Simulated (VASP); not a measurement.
# Hf (Hafnium): zone-centre modes, functional by functional

Aim: the vibrations of Hf (Hafnium) at the zone centre, at several levels of theory. The starting structure is a measured crystal structure from the Crystallography Open Database.

Program: VASP 6.6.1. Level of theory: Kohn-Sham DFT with plane waves and PAW; LDA, PBEsol, PBE, PBEsol + D3(BJ), r2SCAN and r2SCAN + rVV10. Results are calculated unless marked as measured.

### 1. The starting structure

It takes space group P6_3/mmc (No. 194, hexagonal). The conventional cell has a = 3.197 Å, b = 3.197 Å, c = 5.058 Å, α = 90.00°, β = 90.00°, γ = 120.00°. Nearest to Hf lie 12 Hf at 3.13 to 3.20 Å.

### 2. Modes with LDA

LDA, the lowest rung, knows the local density alone. The cell comes from a relaxation at this level, not shown (41.67 Å³).

INCAR reads:

```
SYSTEM = Hf
PREC = Accurate
ENCUT = 450
EDIFF = 1E-08
NELM = 100
ISMEAR = 1
SIGMA = 0.15
LREAL = .FALSE.
ALGO = Normal
GGA = CA
NBANDS = 16
LORBIT = 11
LWAVE = .FALSE.
LCHARG = .FALSE.
KPAR = 2
IBRION = 8
ISIF = 2
```

POSCAR reads:

```
Hf
1.0
    3.1192778156      0.0000000000      0.0000000000
   -1.5596389078      2.7013738298      0.0000000000
    0.0000000000      0.0000000000      4.9447047116
Hf
2
Direct
    0.6666666667      0.3333333333      0.7500000000
    0.3333333333      0.6666666667      0.2500000000
```

KPOINTS reads:

```
Automatic mesh
0
Gamma
12 12 8
0 0 0
```

The projector-augmented-wave data sets are Hf_pv (LDA family, release 64).

Run with:

```bash
$ mpirun -np 2 vasp_std
```

The program printed:

```text
[banner, memory and clock lines left out]
running    2 mpi-ranks, on    1 nodes
 distrk:  each k-point on    1 cores,    2 groups
 distr:  one band on    1 cores,    1 groups

 POSCAR found type information on POSCAR Hf
 POSCAR found :  1 types and       2 ions
 LDA part: xc-table for (Slater(with rela. corr.)+CA(PZ))
 , standard interpolation
 POSCAR, INCAR and KPOINTS ok, starting setup
 FFT: planning ... GRIDC
 FFT: planning ... GRID_SOFT
 FFT: planning ... GRID
 WAVECAR not read
 entering main loop
       N       E                     dE             d eps       ncg     rms          rms(c)
DAV:   1     0.441616575675E+02    0.44162E+02   -0.10772E+04  3056   0.108E+03
DAV:   2    -0.206431925146E+02   -0.64805E+02   -0.63347E+02  4064   0.240E+02
DAV:   3    -0.220815841586E+02   -0.14384E+01   -0.14311E+01  3920   0.254E+01
DAV:   4    -0.220913273582E+02   -0.97432E-02   -0.97407E-02  3840   0.256E+00
DAV:   5    -0.220914427709E+02   -0.11541E-03   -0.11541E-03  3904   0.228E-01    0.683E+01
DAV:   6    -0.215792475432E+02    0.51220E+00   -0.43974E-01  3648   0.441E+00    0.402E+01
DAV:   7    -0.213964386046E+02    0.18281E+00   -0.70101E-01  3712   0.535E+00    0.189E+00
DAV:   8    -0.213881267439E+02    0.83119E-02   -0.41850E-02  3512   0.144E+00    0.240E-01
DAV:   9    -0.213882079075E+02   -0.81164E-04   -0.89323E-04  4136   0.217E-01    0.170E-01
DAV:  10    -0.213882049478E+02    0.29596E-05   -0.41957E-05  3600   0.468E-02    0.187E-01
DAV:  11    -0.213882021158E+02    0.28320E-05   -0.41450E-06  4024   0.136E-02    0.127E-02
DAV:  12    -0.213882020853E+02    0.30504E-07   -0.38008E-07  3704   0.426E-03    0.631E-03
DAV:  13    -0.213882020747E+02    0.10566E-07   -0.17486E-08  2672   0.101E-03    0.132E-03
DAV:  14    -0.213882020751E+02   -0.32628E-09   -0.20414E-09  2224   0.385E-04
   1 F= -.21388202E+02 E0= -.21388964E+02  d E =0.228613E-02
 Linear response reoptimize wavefunctions to high precision
DAV:   1    -0.213882020750E+02    0.66393E-10   -0.34689E-10  2408   0.147E-04
 Linear response DOF=           2
 Linear response progress:
  Degree of freedom:   1/  2
       N       E                     dE             d eps       ncg     rms          rms(c)
RMM:   1    -0.197473061545E+00   -0.19747E+00    0.46122E+00 12237   0.117E+01
RMM:   2    -0.202295722596E+00   -0.48227E-02   -0.37600E-02 18116   0.120E+00    0.598E-01
RMM:   3    -0.201576351618E+00    0.71937E-03   -0.42128E-03 22752   0.253E-01    0.125E-01
RMM:   4    -0.201243854512E+00    0.33250E-03   -0.46025E-04 26900   0.863E-02    0.192E-01
RMM:   5    -0.200864390762E+00    0.37946E-03   -0.41217E-05 24769   0.359E-02    0.146E-02
RMM:   6    -0.200784338465E+00    0.80052E-04   -0.21259E-05 27840   0.132E-02    0.289E-02
RMM:   7    -0.200787841669E+00   -0.35032E-05   -0.39088E-05 24711   0.406E-03    0.826E-03
RMM:   8    -0.200783377363E+00    0.44643E-05   -0.18144E-05 27652   0.207E-03    0.179E-02
RMM:   9    -0.200781019674E+00    0.23577E-05   -0.79427E-06 26079   0.117E-03    0.583E-03
RMM:  10    -0.200780968640E+00    0.51034E-07   -0.68528E-06 28263   0.498E-04    0.701E-04
RMM:  11    -0.200780936910E+00    0.31730E-07   -0.33894E-06 26990   0.216E-04    0.566E-04
RMM:  12    -0.200780913792E+00    0.23118E-07   -0.19369E-06 27734   0.111E-04    0.711E-05
RMM:  13    -0.200780933540E+00   -0.19748E-07   -0.10534E-06 26077   0.732E-05    0.476E-05
RMM:  14    -0.200780950128E+00   -0.16588E-07   -0.56300E-07 25562   0.610E-05    0.135E-05
RMM:  15    -0.200780971300E+00   -0.21172E-07   -0.29554E-07 22248   0.540E-05    0.206E-05
RMM:  16    -0.200780964227E+00    0.70732E-08   -0.16642E-07 20159   0.513E-05    0.101E-05
RMM:  17    -0.200780978729E+00   -0.14502E-07   -0.94489E-08 17495   0.496E-05    0.279E-06
RMM:  18    -0.200780963702E+00    0.15028E-07   -0.57080E-08 16552   0.488E-05    0.131E-06
RMM:  19    -0.200780978721E+00   -0.15020E-07   -0.39100E-08 15906   0.484E-05    0.238E-06
RMM:  20    -0.200780968900E+00    0.98216E-08   -0.26351E-08 14788   0.481E-05    0.129E-06
 first order change of Fermi-energy  -0.72339E-05
 force on displaced ion       1 direction 1 :  -1.853   0.000   0.000
 Linear response progress:
  Degree of freedom:   2/  2
       N       E                     dE             d eps       ncg     rms          rms(c)
RMM:   1    -0.240381506215E+00   -0.24038E+00    0.49208E+00  4419   0.122E+01
RMM:   2    -0.250226240185E+00   -0.98447E-02   -0.41863E-02  6498   0.124E+00    0.753E-01
RMM:   3    -0.249876255803E+00    0.34998E-03   -0.53848E-03  7542   0.277E-01    0.211E-01
RMM:   4    -0.249524477202E+00    0.35178E-03   -0.51732E-04  8979   0.945E-02    0.209E-01
RMM:   5    -0.249279899085E+00    0.24458E-03   -0.72362E-05  8859   0.413E-02    0.536E-02
RMM:   6    -0.249188063464E+00    0.91836E-04   -0.47676E-05  7595   0.190E-02    0.509E-02
RMM:   7    -0.249198324542E+00   -0.10261E-04    0.51464E-05  8405   0.656E-03    0.189E-02
RMM:   8    -0.249210283675E+00   -0.11959E-04   -0.82084E-06  9023   0.306E-03    0.376E-03
RMM:   9    -0.249200723829E+00    0.95598E-05    0.12972E-05  9120   0.167E-03    0.211E-03
RMM:  10    -0.249201165077E+00   -0.44125E-06    0.49572E-06  8794   0.571E-04    0.532E-04
RMM:  11    -0.249201311872E+00   -0.14680E-06    0.17202E-06  9361   0.255E-04    0.131E-04
RMM:  12    -0.249201328015E+00   -0.16143E-07    0.77348E-07  9529   0.114E-04    0.489E-05
RMM:  13    -0.249201212025E+00    0.11599E-06    0.15407E-06  9020   0.826E-05    0.286E-05
RMM:  14    -0.249201289139E+00   -0.77115E-07    0.78327E-07  9304   0.679E-05    0.153E-05
[...]
RMM:  22    -0.249201338625E+00    0.67799E-08    0.31409E-07  4627   0.551E-05    0.261E-07
RMM:  23    -0.249201325875E+00    0.12750E-07    0.35608E-07  4448   0.551E-05    0.383E-07
RMM:  24    -0.249201348491E+00   -0.22616E-07    0.30891E-07  4258   0.551E-05    0.264E-07
RMM:  25    -0.249201334711E+00    0.13780E-07    0.36807E-07  4113   0.551E-05    0.342E-07
RMM:  26    -0.249201336419E+00   -0.17081E-08    0.29555E-07  3944   0.551E-05    0.269E-07
RMM:  27    -0.249201342135E+00   -0.57153E-08    0.32916E-07  3863   0.550E-05    0.319E-07
RMM:  28    -0.249201348741E+00   -0.66069E-08    0.28610E-07  3764   0.550E-05    0.281E-07
RMM:  29    -0.249201338280E+00    0.10461E-07    0.31209E-07  3700   0.550E-05    0.303E-07
 first order change of Fermi-energy  -0.14778E-03
 force on displaced ion       1 direction 3 :  -0.000   0.000  -3.863
 Linear response finished
```

Elapsed: 3.3 min, on 2 MPI ranks of Intel Xeon Platinum 8488C (Sapphire Rapids), shared host; peak memory 0.91 GiB.

The logs omit lines about the potential files and the build; timing stands in the text.

Parts of OUTCAR (step 2):

```text
ion  position               nearest neighbor table
   1  0.667  0.333  0.750-   2 3.06   2 3.06   2 3.06   2 3.06   2 3.06   2 3.06
   2  0.333  0.667  0.250-   1 3.06   1 3.06   1 3.06   1 3.06   1 3.06   1 3.06

  LATTYP: Found a hexagonal cell.
 ALAT       =     3.1192778156
 C/A-ratio  =     1.5852081808

 Subroutine GETGRP returns: Found 24 space group operations
 (whereof 12 operations were pure point group operations)

The static configuration has the point symmetry D_3d.
 The point group associated with its full space group is D_6h.

 Found     95 irreducible k-points:

   k-points           NKPTS =     95   k-points in BZ     NKDIM =     95   number of bands    NBANDS=     16

   dimension x,y,z NGX =    24 NGY =   24 NGZ =   36
   dimension x,y,z NGXF=    48 NGYF=   48 NGZF=   72

   ENCUT  =  450.0 eV  33.07 Ry    5.75 a.u.   5.40  5.40  8.55*2*pi/ulx,y,z

   NELECT =      20.0000    total number of electrons

 k-points in reciprocal lattice and weights: Automatic mesh
   0.00000000  0.00000000  0.00000000       0.001
   0.08333333  0.00000000  0.00000000       0.005
   0.16666667  0.00000000  0.00000000       0.005
   0.25000000 -0.00000000  0.00000000       0.005
   0.33333333 -0.00000000  0.00000000       0.005
   0.41666667 -0.00000000  0.00000000       0.005
   0.50000000 -0.00000000  0.00000000       0.003
   0.08333333  0.08333333  0.00000000       0.005
   0.16666667  0.08333333  0.00000000       0.010
[...]
0.33333333  0.25000000  0.50000000       0.010
   0.33333333  0.33333333  0.50000000       0.002

 average (electrostatic) potential at core
       1 -36.9449       2 -36.9449

  Total       -0.0013976     -0.0013976      0.0016277      0.0000000      0.0000000      0.0000000
  in kB       -0.0537434     -0.0537434      0.0625892      0.0000000      0.0000000      0.0000000
  external PRESSURE =      -0.0149659 kB  Pullay stress =       0.0000000 kB

  energy-cutoff  :      450.00
  volume of cell :       41.67
      direct lattice vectors                 reciprocal lattice vectors
     3.119277816  0.000000000  0.000000000     0.320587027  0.185091006  0.000000000
    -1.559638908  2.701373830  0.000000000     0.000000000  0.370182012  0.000000000
     0.000000000  0.000000000  4.944704712     0.000000000  0.000000000  0.202236546

 POSITION                                       TOTAL-FORCE (eV/Angst)
 -----------------------------------------------------------------------------------
      1.55964      0.90046      3.70853        -0.000000      0.000000      0.000000
     -0.00000      1.80092      1.23618         0.000000     -0.000000      0.000000
 -----------------------------------------------------------------------------------
    total drift:                                0.000000     -0.000000      0.000000

 Eigenvectors and eigenvalues of the dynamical matrix
 ----------------------------------------------------

   1 f  =    3.252611 THz    20.436755 2PiTHz  108.495412 cm-1    13.451711 meV
             X         Y         Z           dx          dy          dz
      1.559639  0.900458  3.708529    -0.000000    0.000000    0.707107
     -0.000000  1.800916  1.236176     0.000000    0.000000   -0.707107

   2 f  =    2.252766 THz    14.154547 2PiTHz   75.144187 cm-1     9.316688 meV
             X         Y         Z           dx          dy          dz
      1.559639  0.900458  3.708529     0.000000    0.707107    0.000000
     -0.000000  1.800916  1.236176    -0.000000   -0.707107   -0.000000

   3 f  =    2.252766 THz    14.154547 2PiTHz   75.144187 cm-1     9.316688 meV
             X         Y         Z           dx          dy          dz
      1.559639  0.900458  3.708529    -0.707107    0.000000   -0.000000
     -0.000000  1.800916  1.236176     0.707107   -0.000000   -0.000000

   4 f  =    0.000000 THz     0.000000 2PiTHz    0.000001 cm-1     0.000000 meV
             X         Y         Z           dx          dy          dz
      1.559639  0.900458  3.708529    -0.127150   -0.693345   -0.055726
     -0.000000  1.800916  1.236176    -0.127150   -0.693345   -0.055726

   5 f  =    0.000000 THz     0.000000 2PiTHz    0.000001 cm-1     0.000000 meV
             X         Y         Z           dx          dy          dz
      1.559639  0.900458  3.708529    -0.695540    0.126120    0.017832
     -0.000000  1.800916  1.236176    -0.695540    0.126120    0.017832

   6 f/i=    0.000000 THz     0.000000 2PiTHz    0.000001 cm-1     0.000000 meV
             X         Y         Z           dx          dy          dz
      1.559639  0.900458  3.708529     0.007546   -0.058021    0.704682
     -0.000000  1.800916  1.236176     0.007546   -0.058021    0.704682

 ELASTIC MODULI CONTR FROM IONIC RELAXATION (kBar)
 Direction    XX          YY          ZZ          XY          YZ          ZX
 --------------------------------------------------------------------------------
 XX        -165.4330    165.4330      0.0000     -0.0000      0.0000      0.0000
 YY         165.4330   -165.4330     -0.0000      0.0000     -0.0000      0.0000
 ZZ           0.0000     -0.0000     -0.0000      0.0000     -0.0000      0.0000
 XY          -0.0000      0.0000      0.0000   -165.4330      0.0000      0.0000
 YZ           0.0000     -0.0000     -0.0000      0.0000     -0.0000      0.0000
 ZX           0.0000      0.0000      0.0000      0.0000      0.0000      0.0000
 --------------------------------------------------------------------------------
```

Energies printed during the response cycles are not total energies of the cell.

LDA: the zone-centre modes are B1g 108.5, E2g 75.1 cm⁻¹.

### 3. Modes with LDA at the measured cell

A relaxation of the atoms in the fixed cell, not shown, had nothing to move.

INCAR is that of step 2.

POSCAR reads:

```
Hf
1.0
    3.1967000000      0.0000000000      0.0000000000
   -1.5983500000      2.7684234083      0.0000000000
    0.0000000000      0.0000000000      5.0578000000
Hf
2
Direct
    0.6666666667      0.3333333333      0.7500000000
    0.3333333333      0.6666666667      0.2500000000
```

KPOINTS is that of step 2.

Run with:

```bash
$ mpirun -np 2 vasp_std
```

The program printed:

```text
[... set-up lines as in an earlier step ...]
 entering main loop
       N       E                     dE             d eps       ncg     rms          rms(c)
DAV:   1     0.443345318297E+02    0.44335E+02   -0.10750E+04  3040   0.106E+03
DAV:   2    -0.205644324491E+02   -0.64899E+02   -0.63584E+02  4040   0.239E+02
DAV:   3    -0.220900048061E+02   -0.15256E+01   -0.15177E+01  4104   0.256E+01
DAV:   4    -0.221017943734E+02   -0.11790E-01   -0.11787E-01  3768   0.273E+00
[...]
DAV:  12    -0.213113298636E+02    0.43134E-07   -0.36943E-07  3568   0.405E-03    0.676E-03
DAV:  13    -0.213113298509E+02    0.12732E-07   -0.15176E-08  2944   0.924E-04    0.179E-03
DAV:  14    -0.213113298510E+02   -0.58435E-10   -0.21526E-09  2232   0.384E-04
   1 F= -.21311330E+02 E0= -.21311599E+02  d E =0.808945E-03
 Linear response reoptimize wavefunctions to high precision
DAV:   1    -0.213113298509E+02    0.83674E-10   -0.30095E-10  2432   0.140E-04
 Linear response DOF=           2
 Linear response progress:
  Degree of freedom:   1/  2
[...]
RMM:  15    -0.204454202923E+00   -0.19569E-08   -0.26563E-07 24371   0.244E-05    0.284E-05
RMM:  16    -0.204454207330E+00   -0.44063E-08   -0.13672E-07 21319   0.208E-05    0.100E-05
RMM:  17    -0.204454199476E+00    0.78542E-08   -0.71513E-08 19460   0.189E-05    0.452E-07
 first order change of Fermi-energy  -0.28776E-05
 force on displaced ion       1 direction 1 :  -1.747   0.000   0.000
 Linear response progress:
  Degree of freedom:   2/  2
       N       E                     dE             d eps       ncg     rms          rms(c)
RMM:   1    -0.240261695495E+00   -0.24026E+00    0.47969E+00  4398   0.122E+01
RMM:   2    -0.250860593133E+00   -0.10599E-01   -0.41285E-02  6519   0.123E+00    0.720E-01
RMM:   3    -0.250519823274E+00    0.34077E-03   -0.55193E-03  7639   0.273E-01    0.189E-01
RMM:   4    -0.250174518414E+00    0.34530E-03   -0.70094E-04  9051   0.947E-02    0.205E-01
[...]
RMM:  17    -0.249824412076E+00    0.37904E-07   -0.80250E-08  6897   0.237E-05    0.100E-06
RMM:  18    -0.249824420713E+00   -0.86366E-08   -0.19427E-07  6744   0.230E-05    0.209E-07
RMM:  19    -0.249824425549E+00   -0.48356E-08   -0.56912E-08  5855   0.224E-05    0.349E-07
 first order change of Fermi-energy  -0.14799E-03
 force on displaced ion       1 direction 3 :  -0.000  -0.000  -1.710
 Linear response finished
```

The job ended after 2.6 min (2 MPI ranks; peak memory 0.96 GiB).

Parts of OUTCAR (step 3):

```text
  Total       -2.1315492     -2.1315492     -2.1587514      0.0000000      0.0000000     -0.0000000
  in kB      -76.2974269    -76.2974269    -77.2711123      0.0000000      0.0000000     -0.0000000
  external PRESSURE =     -76.6219887 kB  Pullay stress =       0.0000000 kB

 POSITION                                       TOTAL-FORCE (eV/Angst)
 -----------------------------------------------------------------------------------
      1.59835      0.92281      3.79335        -0.000000      0.000000      0.000000
     -0.00000      1.84562      1.26445         0.000000     -0.000000      0.000000
 -----------------------------------------------------------------------------------
    total drift:                               -0.000000      0.000000     -0.000000

[... 1 part as in an earlier step ...]

[... 1 further part left out ...]
```

With LDA at the measured cell the modes are E2g 73.0, B1g 72.2 cm⁻¹; the largest shift is -36.3 cm⁻¹, in B1g, from LDA.

### 4. Modes with PBEsol

PBEsol restores the gradient expansion of exchange and is tuned for the cells of solids. The cell comes from a relaxation at this level, not shown (43.06 Å³).

Edit INCAR of step 3 so:

```diff
@@ -9,3 +9,3 @@
 ALGO = Normal
-GGA = CA
+GGA = PS
 NBANDS = 16
```

POSCAR reads:

```
Hf
1.0
    3.1549367309      0.0000000000      0.0000000000
   -1.5774683655      2.7322553563      0.0000000000
    0.0000000000      0.0000000000      4.9956947720
Hf
2
Direct
    0.6666666667      0.3333333333      0.7500000000
    0.3333333333      0.6666666667      0.2500000000
```

KPOINTS is that of step 3.

The projector-augmented-wave data sets are Hf_pv (PBE family, release 64).

Run with:

```bash
$ mpirun -np 2 vasp_std
```

The program printed:

```text
[banner, memory and clock lines left out]
running    2 mpi-ranks, on    1 nodes
[...]
|                                                                             |
|               ----> ADVICE to this user running VASP <----                  |
|                                                                             |
|     You enforced a specific xc type in the INCAR file but a different       |
|     [... a line on the potential file left out ...]
|     I HOPE YOU KNOW WHAT YOU ARE DOING!                                     |
|                                                                             |

 LDA part: xc-table for (Slater+PW92), standard interpolation
 POSCAR, INCAR and KPOINTS ok, starting setup
[...]
entering main loop
       N       E                     dE             d eps       ncg     rms          rms(c)
DAV:   1     0.440780453774E+02    0.44078E+02   -0.10823E+04  3048   0.108E+03
DAV:   2    -0.202563500731E+02   -0.64334E+02   -0.62770E+02  4040   0.239E+02
[...]
RMM:  14    -0.204803952617E+00   -0.10657E-07   -0.31904E-07 24219   0.287E-05    0.545E-06
RMM:  15    -0.204803955834E+00   -0.32166E-08   -0.17018E-07 20389   0.235E-05    0.207E-05
RMM:  16    -0.204803961995E+00   -0.61616E-08   -0.88789E-08 19627   0.214E-05    0.105E-05
 first order change of Fermi-energy  -0.32851E-05
 force on displaced ion       1 direction 1 :  -1.940   0.000   0.000
 Linear response progress:
  Degree of freedom:   2/  2
       N       E                     dE             d eps       ncg     rms          rms(c)
RMM:   1    -0.242803028445E+00   -0.24280E+00    0.48882E+00  4407   0.124E+01
RMM:   2    -0.253100271841E+00   -0.10297E-01   -0.42631E-02  6522   0.126E+00    0.721E-01
RMM:   3    -0.252597575339E+00    0.50270E-03   -0.53212E-03  7590   0.287E-01    0.198E-01
RMM:   4    -0.252245135970E+00    0.35244E-03   -0.85882E-04  9053   0.999E-02    0.202E-01
[...]
RMM:  21    -0.251801755196E+00    0.11107E-07   -0.29420E-07  4288   0.142E-05    0.137E-07
RMM:  22    -0.251801763922E+00   -0.87259E-08   -0.43393E-07  4110   0.142E-05    0.153E-07
RMM:  23    -0.251801761744E+00    0.21773E-08   -0.36449E-07  3931   0.142E-05    0.135E-07
 first order change of Fermi-energy  -0.13714E-03
 force on displaced ion       1 direction 3 :  -0.000   0.000  -3.144
 Linear response finished
```

It took 2.5 min on 2 MPI ranks; peak memory 0.95 GiB; 4.9 min of CPU time.

From OUTCAR (step 4):

```text
  Total       -0.0024662     -0.0024662     -0.0024781      0.0000000     -0.0000000      0.0000000
  in kB       -0.0917556     -0.0917556     -0.0921979      0.0000000     -0.0000000      0.0000000
  external PRESSURE =      -0.0919031 kB  Pullay stress =       0.0000000 kB

 POSITION                                       TOTAL-FORCE (eV/Angst)
 -----------------------------------------------------------------------------------
      1.57747      0.91075      3.74677         0.000000     -0.000000      0.000000
     -0.00000      1.82150      1.24892        -0.000000      0.000000      0.000000
 -----------------------------------------------------------------------------------
    total drift:                               -0.000000      0.000000     -0.000000

[... 1 part as in an earlier step ...]

[... 1 further part left out ...]
```

With PBEsol the modes are B1g 97.9, E2g 76.9 cm⁻¹; the largest shift is -10.6 cm⁻¹, in B1g, from LDA.

(Continued in part 2 of 2.)

[Lines on the potential files, build, host, timing and source positions are cut from VASP's logs without a mark.]

[Logs are printed without paths, hosts, clocks, repeated set-up lines and the standing remarks that a program may print on its own settings, such as how far it seeks lower states.]

[Hosts, paths, dates, database ids (printed as entryN), source tags and the programs' standing remarks are cut or masked in the printed files.]
